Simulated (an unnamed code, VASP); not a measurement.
# Cross-check of WN2 between VASP and the unnamed code, part 2 of 3

Aim: how closely do two programs agree when they are given the same cell, functional and k mesh? The cell is taken from a series of runs on this material, whose earlier steps may have relaxed, scaled, displaced or heated it; both programs get it as it stands.

VASP 6.6.1 and the unnamed code.

So far: Set-up; the unnamed code: zone-centre phonons, LDA.

### Step 3. VASP: zone-centre phonons, LDA

Level of this step: LDA, no spin polarisation; plane waves and PAW (W, N) (VASP).

The same cell, functional (in two slightly different forms) and mesh now go to VASP, with its own data sets.

Lines of VASP's logs that name or quote its potential files are left out.

Input file INCAR:

```
SYSTEM = WN2
PREC = Accurate
ENCUT = 600
EDIFF = 1E-08
NELM = 120
ISMEAR = 0
SIGMA = 0.01
LREAL = .FALSE.
ALGO = Normal
GGA = CA
NBANDS = 14
LASPH = .TRUE.
LORBIT = 11
LWAVE = .FALSE.
LCHARG = .FALSE.
ISIF = 2
IBRION = 8
LEPSILON = .TRUE.
GGA_COMPAT = .FALSE.
EFERMI = MIDGAP
KPAR = 2
```

Input file POSCAR:

```
WN2
1.0
    2.8740848674      0.0000000000      0.0000000000
   -1.4370424344      2.4890305073      0.0000000000
    0.0000000000      0.0000000000      3.8689543225
W N
1 2
Direct
    0.6666666667      0.3333333333      0.5000000000
    0.0000000000      0.0000000000      0.8186913075
    0.0000000000      0.0000000000      0.1813086925
```

Input file KPOINTS:

```
Automatic mesh
0
Gamma
9 9 6
0 0 0
```

Potentials, in the order of the species: W and N (LDA family, release 64).

Run with:

```
mpirun -np 2 vasp_std
```

What it wrote:

```text
[banner, memory and clock lines left out]
running    2 mpi-ranks, on    1 nodes
 distrk:  each k-point on    1 cores,    2 groups
 distr:  one band on    1 cores,    1 groups

 POSCAR found type information on POSCAR W N
 POSCAR found :  2 types and       3 ions
 LDA part: xc-table for (Slater(with rela. corr.)+CA(PZ))
 , standard interpolation
 POSCAR, INCAR and KPOINTS ok, starting setup
 FFT: planning ... GRIDC
 FFT: planning ... GRID_SOFT
 FFT: planning ... GRID
 WAVECAR not read
 entering main loop
       N       E                     dE             d eps       ncg     rms          rms(c)
DAV:   1     0.576097167051E+02    0.57610E+02   -0.85567E+03  1344   0.121E+03
DAV:   2    -0.336593804791E+02   -0.91269E+02   -0.83001E+02  1758   0.260E+02
DAV:   3    -0.374109788176E+02   -0.37516E+01   -0.37023E+01  1656   0.495E+01
DAV:   4    -0.374394598713E+02   -0.28481E-01   -0.28458E-01  1560   0.464E+00
DAV:   5    -0.374397263438E+02   -0.26647E-03   -0.26646E-03  1640   0.386E-01    0.397E+01
DAV:   6    -0.344129908537E+02    0.30267E+01   -0.83262E+00  1586   0.272E+01    0.133E+01
DAV:   7    -0.341086430362E+02    0.30435E+00   -0.11815E+00  1608   0.118E+01    0.122E+01
DAV:   8    -0.340260008427E+02    0.82642E-01   -0.15860E-01  1656   0.417E+00    0.181E+00
DAV:   9    -0.340199497213E+02    0.60511E-02   -0.24840E-02  1500   0.144E+00    0.792E-01
DAV:  10    -0.340196324993E+02    0.31722E-03   -0.15662E-03  1686   0.321E-01    0.985E-02
DAV:  11    -0.340196337376E+02   -0.12384E-05   -0.51726E-05  1674   0.566E-02    0.626E-02
DAV:  12    -0.340196339500E+02   -0.21244E-06   -0.61057E-06  1684   0.214E-02    0.283E-03
DAV:  13    -0.340196339410E+02    0.90149E-08   -0.50074E-07  1590   0.653E-03    0.281E-03
DAV:  14    -0.340196339424E+02   -0.13615E-08   -0.25444E-08  1788   0.140E-03
   1 F= -.34019634E+02 E0= -.34019634E+02  d E =0.000000E+00
 Linear response reoptimize wavefunctions to high precision
DAV:   1    -0.340196339426E+02   -0.16689E-09   -0.12662E-09  1158   0.390E-04
DAV:   2    -0.340196339426E+02   -0.27512E-10   -0.27503E-10   774   0.169E-04
 Linear response G [H, r] |phi>, progress :
  Direction:   1
       N       E                     dE             d eps       ncg     rms
RMM:   1    -0.760646225092E+02   -0.76065E+02    0.18352E+01  3291   0.838E+01
RMM:   2    -0.722095233048E+02    0.38551E+01   -0.52185E+00  2184   0.202E+01
RMM:   3    -0.722452375991E+02   -0.35714E-01   -0.59819E-02  2189   0.165E+00
RMM:   4    -0.722458996377E+02   -0.66204E-03   -0.14913E-03  2253   0.240E-01
RMM:   5    -0.722458989904E+02    0.64725E-06   -0.66349E-05  2250   0.331E-02
RMM:   6    -0.722458967416E+02    0.22488E-05   -0.66843E-06  2251   0.546E-03
RMM:   7    -0.722458962945E+02    0.44710E-06   -0.94858E-07  2102   0.912E-04
RMM:   8    -0.722458961924E+02    0.10207E-06    0.14400E-06  1678   0.224E-04
RMM:   9    -0.722458961425E+02    0.49903E-07    0.14193E-05  1398   0.117E-04
RMM:  10    -0.722458959797E+02    0.16279E-06    0.48234E-05  1202   0.108E-04
RMM:  11    -0.722458957638E+02    0.21593E-06    0.90651E-05  1167   0.107E-04
RMM:  12    -0.722458963158E+02   -0.55197E-06    0.44784E-05   874   0.108E-04
 Linear response G [H, r] |phi>, progress :
  Direction:   2
       N       E                     dE             d eps       ncg     rms
RMM:   1    -0.758323000206E+02   -0.75832E+02   -0.44896E+00  3194   0.829E+01
RMM:   2    -0.716307247335E+02    0.42016E+01   -0.47348E+00  2136   0.196E+01
RMM:   3    -0.716659922869E+02   -0.35268E-01   -0.52774E-02  2187   0.154E+00
RMM:   4    -0.716666501230E+02   -0.65784E-03   -0.82198E-04  2237   0.218E-01
RMM:   5    -0.716666846801E+02   -0.34557E-04    0.33678E-06  2256   0.290E-02
RMM:   6    -0.716666874071E+02   -0.27270E-05    0.59662E-06  2247   0.460E-03
RMM:   7    -0.716666879909E+02   -0.58383E-06    0.10779E-06  2046   0.740E-04
RMM:   8    -0.716666880985E+02   -0.10757E-06   -0.21499E-07  1625   0.185E-04
RMM:   9    -0.716666881395E+02   -0.41028E-07   -0.51720E-06  1377   0.105E-04
RMM:  10    -0.716666881242E+02    0.15364E-07   -0.31521E-05  1214   0.995E-05
RMM:  11    -0.716666881623E+02   -0.38153E-07   -0.40909E-06  1159   0.993E-05
RMM:  12    -0.716666881813E+02   -0.19017E-07   -0.28489E-05   876   0.989E-05
 Linear response G [H, r] |phi>, progress :
  Direction:   3
       N       E                     dE             d eps       ncg     rms
RMM:   1    -0.839903431434E+02   -0.83990E+02   -0.54671E+01  3505   0.783E+01
RMM:   2    -0.720247467982E+02    0.11966E+02   -0.63842E+00  2128   0.211E+01
RMM:   3    -0.720325034784E+02   -0.77567E-02   -0.75194E-02  2225   0.151E+00
RMM:   4    -0.720319413722E+02    0.56211E-03   -0.14936E-03  2265   0.184E-01
RMM:   5    -0.720319078549E+02    0.33517E-04   -0.13922E-04  2276   0.244E-02
RMM:   6    -0.720318994007E+02    0.84542E-05   -0.23681E-05  2235   0.377E-03
RMM:   7    -0.720318975706E+02    0.18301E-05   -0.46845E-06  1966   0.612E-04
[...]
RMM:   6    -0.834760649396E+00    0.59402E-08   -0.47089E-08  1512   0.251E-04
 change of polarisation eV/A/(eV/A) component  3 :    -0.209    -0.267     1.670
 dielectric tensor                  component  3 :    -1.363    -1.747    11.915
 Linear response to external field, progress :
  Direction:   1
[...]
RMM:   5    -0.772609648232E+00   -0.10364E-01   -0.67484E-03  2793   0.547E-01    0.642E-02
RMM:   6    -0.773416403965E+00   -0.80676E-03   -0.21224E-04  2872   0.105E-01    0.198E-02
RMM:   7    -0.773843990411E+00   -0.42759E-03   -0.10968E-05  2847   0.205E-02    0.395E-03
RMM:   8    -0.773860379437E+00   -0.16389E-04   -0.78603E-07  3001   0.396E-03    0.770E-04
RMM:   9    -0.773862677405E+00   -0.22980E-05   -0.60041E-07  2925   0.947E-04    0.145E-04
RMM:  10    -0.773863664040E+00   -0.98663E-06    0.80778E-08  2827   0.207E-04    0.952E-05
RMM:  11    -0.773864538567E+00   -0.87453E-06   -0.50128E-08  2280   0.928E-05    0.116E-05
RMM:  12    -0.773864432607E+00    0.10596E-06    0.16517E-08  1126   0.275E-05    0.326E-06
 change of polarisation eV/A/(eV/A) component  3 :    -0.072    -0.273     1.497
 dielectric tensor                  component  3 :    -0.473    -1.786    10.790
 Linear response DOF=           4
 Linear response progress:
  Degree of freedom:   1/  4
       N       E                     dE             d eps       ncg     rms          rms(c)
RMM:   1    -0.109465356779E+00   -0.10947E+00   -0.87023E-02  9878   0.194E+00
RMM:   2    -0.104815195276E+00    0.46502E-02   -0.28215E-03  6978   0.420E-01    0.302E-01
RMM:   3    -0.104055476809E+00    0.75972E-03   -0.21393E-04  7289   0.103E-01    0.181E-01
RMM:   4    -0.103804610129E+00    0.25087E-03   -0.38955E-04  7194   0.133E-01    0.204E-02
RMM:   5    -0.103853581230E+00   -0.48971E-04   -0.15274E-05  7602   0.154E-02    0.310E-03
RMM:   6    -0.103858515676E+00   -0.49344E-05   -0.13566E-07  7526   0.148E-03    0.818E-04
RMM:   7    -0.103859468405E+00   -0.95273E-06   -0.14640E-07  7755   0.767E-04    0.117E-04
RMM:   8    -0.103859250047E+00    0.21836E-06   -0.64933E-07  7958   0.100E-04    0.524E-05
RMM:   9    -0.103859066006E+00    0.18404E-06    0.39833E-08  7925   0.496E-05    0.733E-06
RMM:  10    -0.103859062421E+00    0.35846E-08   -0.18274E-09  7762   0.134E-05    0.351E-06
 first order change of Fermi-energy  -0.12248E+01
 force on displaced ion       1 direction 1 : -30.944   0.000   0.000
 Born effective charge ion    1 direction 1 :   0.380   0.001   0.000
 Linear response progress:
  Degree of freedom:   2/  4
       N       E                     dE             d eps       ncg     rms          rms(c)
RMM:   1    -0.131323764740E+00   -0.13132E+00    0.22605E-03  4267   0.226E+00
RMM:   2    -0.125968093754E+00    0.53557E-02   -0.41911E-03  2663   0.534E-01    0.231E-01
RMM:   3    -0.124488371927E+00    0.14797E-02   -0.16841E-03  2683   0.273E-01    0.109E-01
RMM:   4    -0.124182146027E+00    0.30623E-03   -0.32393E-04  2750   0.998E-02    0.593E-02
RMM:   5    -0.124192174460E+00   -0.10028E-04   -0.21624E-04  2753   0.887E-02    0.150E-02
RMM:   6    -0.124291906858E+00   -0.99732E-04   -0.35377E-06  2885   0.140E-02    0.113E-03
RMM:   7    -0.124294494798E+00   -0.25879E-05    0.99794E-08  2884   0.163E-03    0.606E-04
RMM:   8    -0.124294155666E+00    0.33913E-06    0.50504E-09  2973   0.462E-04    0.644E-05
RMM:   9    -0.124294348358E+00   -0.19269E-06   -0.23597E-08  2919   0.998E-05    0.280E-05
RMM:  10    -0.124294379299E+00   -0.30941E-07   -0.11850E-08  2998   0.433E-05    0.107E-05
RMM:  11    -0.124294333058E+00    0.46241E-07   -0.31956E-08  2994   0.200E-05    0.267E-06
RMM:  12    -0.124294333601E+00   -0.54338E-09   -0.18082E-08  2810   0.720E-06    0.629E-07
 first order change of Fermi-energy   0.10811E-03
 force on displaced ion       1 direction 3 :   0.000   0.000 -53.381
 Born effective charge ion    1 direction 3 :  -0.000   0.000  -0.445
 Linear response progress:
  Degree of freedom:   3/  4
       N       E                     dE             d eps       ncg     rms          rms(c)
RMM:   1    -0.231386957258E+00   -0.23139E+00    0.84236E-02 15238   0.328E+00
RMM:   2    -0.224795569039E+00    0.65914E-02   -0.55575E-03 10719   0.607E-01    0.249E-01
RMM:   3    -0.225727446544E+00   -0.93188E-03   -0.34737E-04 10208   0.131E-01    0.141E-01
RMM:   4    -0.227098650360E+00   -0.13712E-02   -0.25925E-04  9695   0.114E-01    0.262E-02
RMM:   5    -0.227083048436E+00    0.15602E-04   -0.98876E-06 11270   0.241E-02    0.232E-03
RMM:   6    -0.227080966349E+00    0.20821E-05   -0.13603E-07 11775   0.238E-03    0.926E-04
RMM:   7    -0.227077914772E+00    0.30516E-05   -0.59502E-07 11659   0.642E-04    0.168E-04
RMM:   8    -0.227077879372E+00    0.35400E-07   -0.31333E-07 11760   0.121E-04    0.499E-05
RMM:   9    -0.227077599149E+00    0.28022E-06   -0.68749E-08 11841   0.449E-05    0.104E-05
RMM:  10    -0.227077540010E+00    0.59139E-07   -0.24119E-08 11861   0.156E-05    0.430E-06
RMM:  11    -0.227077543044E+00   -0.30335E-08   -0.38199E-09 10541   0.986E-06    0.815E-07
 first order change of Fermi-energy   0.61240E+00
 force on displaced ion       2 direction 1 : -18.961   0.001   0.002
 Born effective charge ion    2 direction 1 :  -0.189  -0.000   0.000
 Linear response progress:
  Degree of freedom:   4/  4
       N       E                     dE             d eps       ncg     rms          rms(c)
RMM:   1    -0.233419919809E+00   -0.23342E+00    0.28940E-01  3895   0.354E+00
RMM:   2    -0.230564575454E+00    0.28553E-02   -0.66617E-03  2738   0.693E-01    0.542E-01
RMM:   3    -0.231043737636E+00   -0.47916E-03   -0.17653E-03  2816   0.260E-01    0.380E-01
RMM:   4    -0.231540872050E+00   -0.49713E-03   -0.21636E-04  2774   0.956E-02    0.159E-01
RMM:   5    -0.232195608731E+00   -0.65474E-03   -0.11007E-04  2688   0.735E-02    0.151E-02
RMM:   6    -0.232105541241E+00    0.90067E-04   -0.43583E-06  2852   0.151E-02    0.500E-03
RMM:   7    -0.232093305161E+00    0.12236E-04   -0.14220E-07  2901   0.280E-03    0.189E-03
RMM:   8    -0.232087648561E+00    0.56566E-05   -0.83710E-08  2891   0.187E-03    0.593E-04
RMM:   9    -0.232087945815E+00   -0.29725E-06   -0.16561E-07  2934   0.548E-04    0.163E-04
RMM:  10    -0.232087573279E+00    0.37254E-06    0.22346E-08  2993   0.109E-04    0.121E-05
RMM:  11    -0.232087555198E+00    0.18081E-07    0.38642E-10  3043   0.203E-05    0.450E-06
RMM:  12    -0.232087579207E+00   -0.24008E-07   -0.44571E-09  2971   0.875E-06    0.180E-06
RMM:  13    -0.232087576415E+00    0.27913E-08   -0.28196E-09  1925   0.393E-06    0.493E-07
 first order change of Fermi-energy  -0.12914E+01
 force on displaced ion       2 direction 3 :   0.000   0.000 -45.994
 Born effective charge ion    2 direction 3 :  -0.000   0.000   0.222
 Born effective charges drift removed
 Linear response finished
```

(Part 2 of 3 ends here.)

[Lines on the potential files, build, host, timing and source positions are cut from VASP's logs without a mark.]

[Logs are printed without paths, hosts, clocks, repeated set-up lines and the standing remarks that a program may print on its own settings, such as how far it seeks lower states.]

[Hosts, paths, dates, database ids (printed as entryN), source tags and the programs' standing remarks are cut or masked in the printed files.]

[VASP runs that did not converge can be left out without a line of their own.]
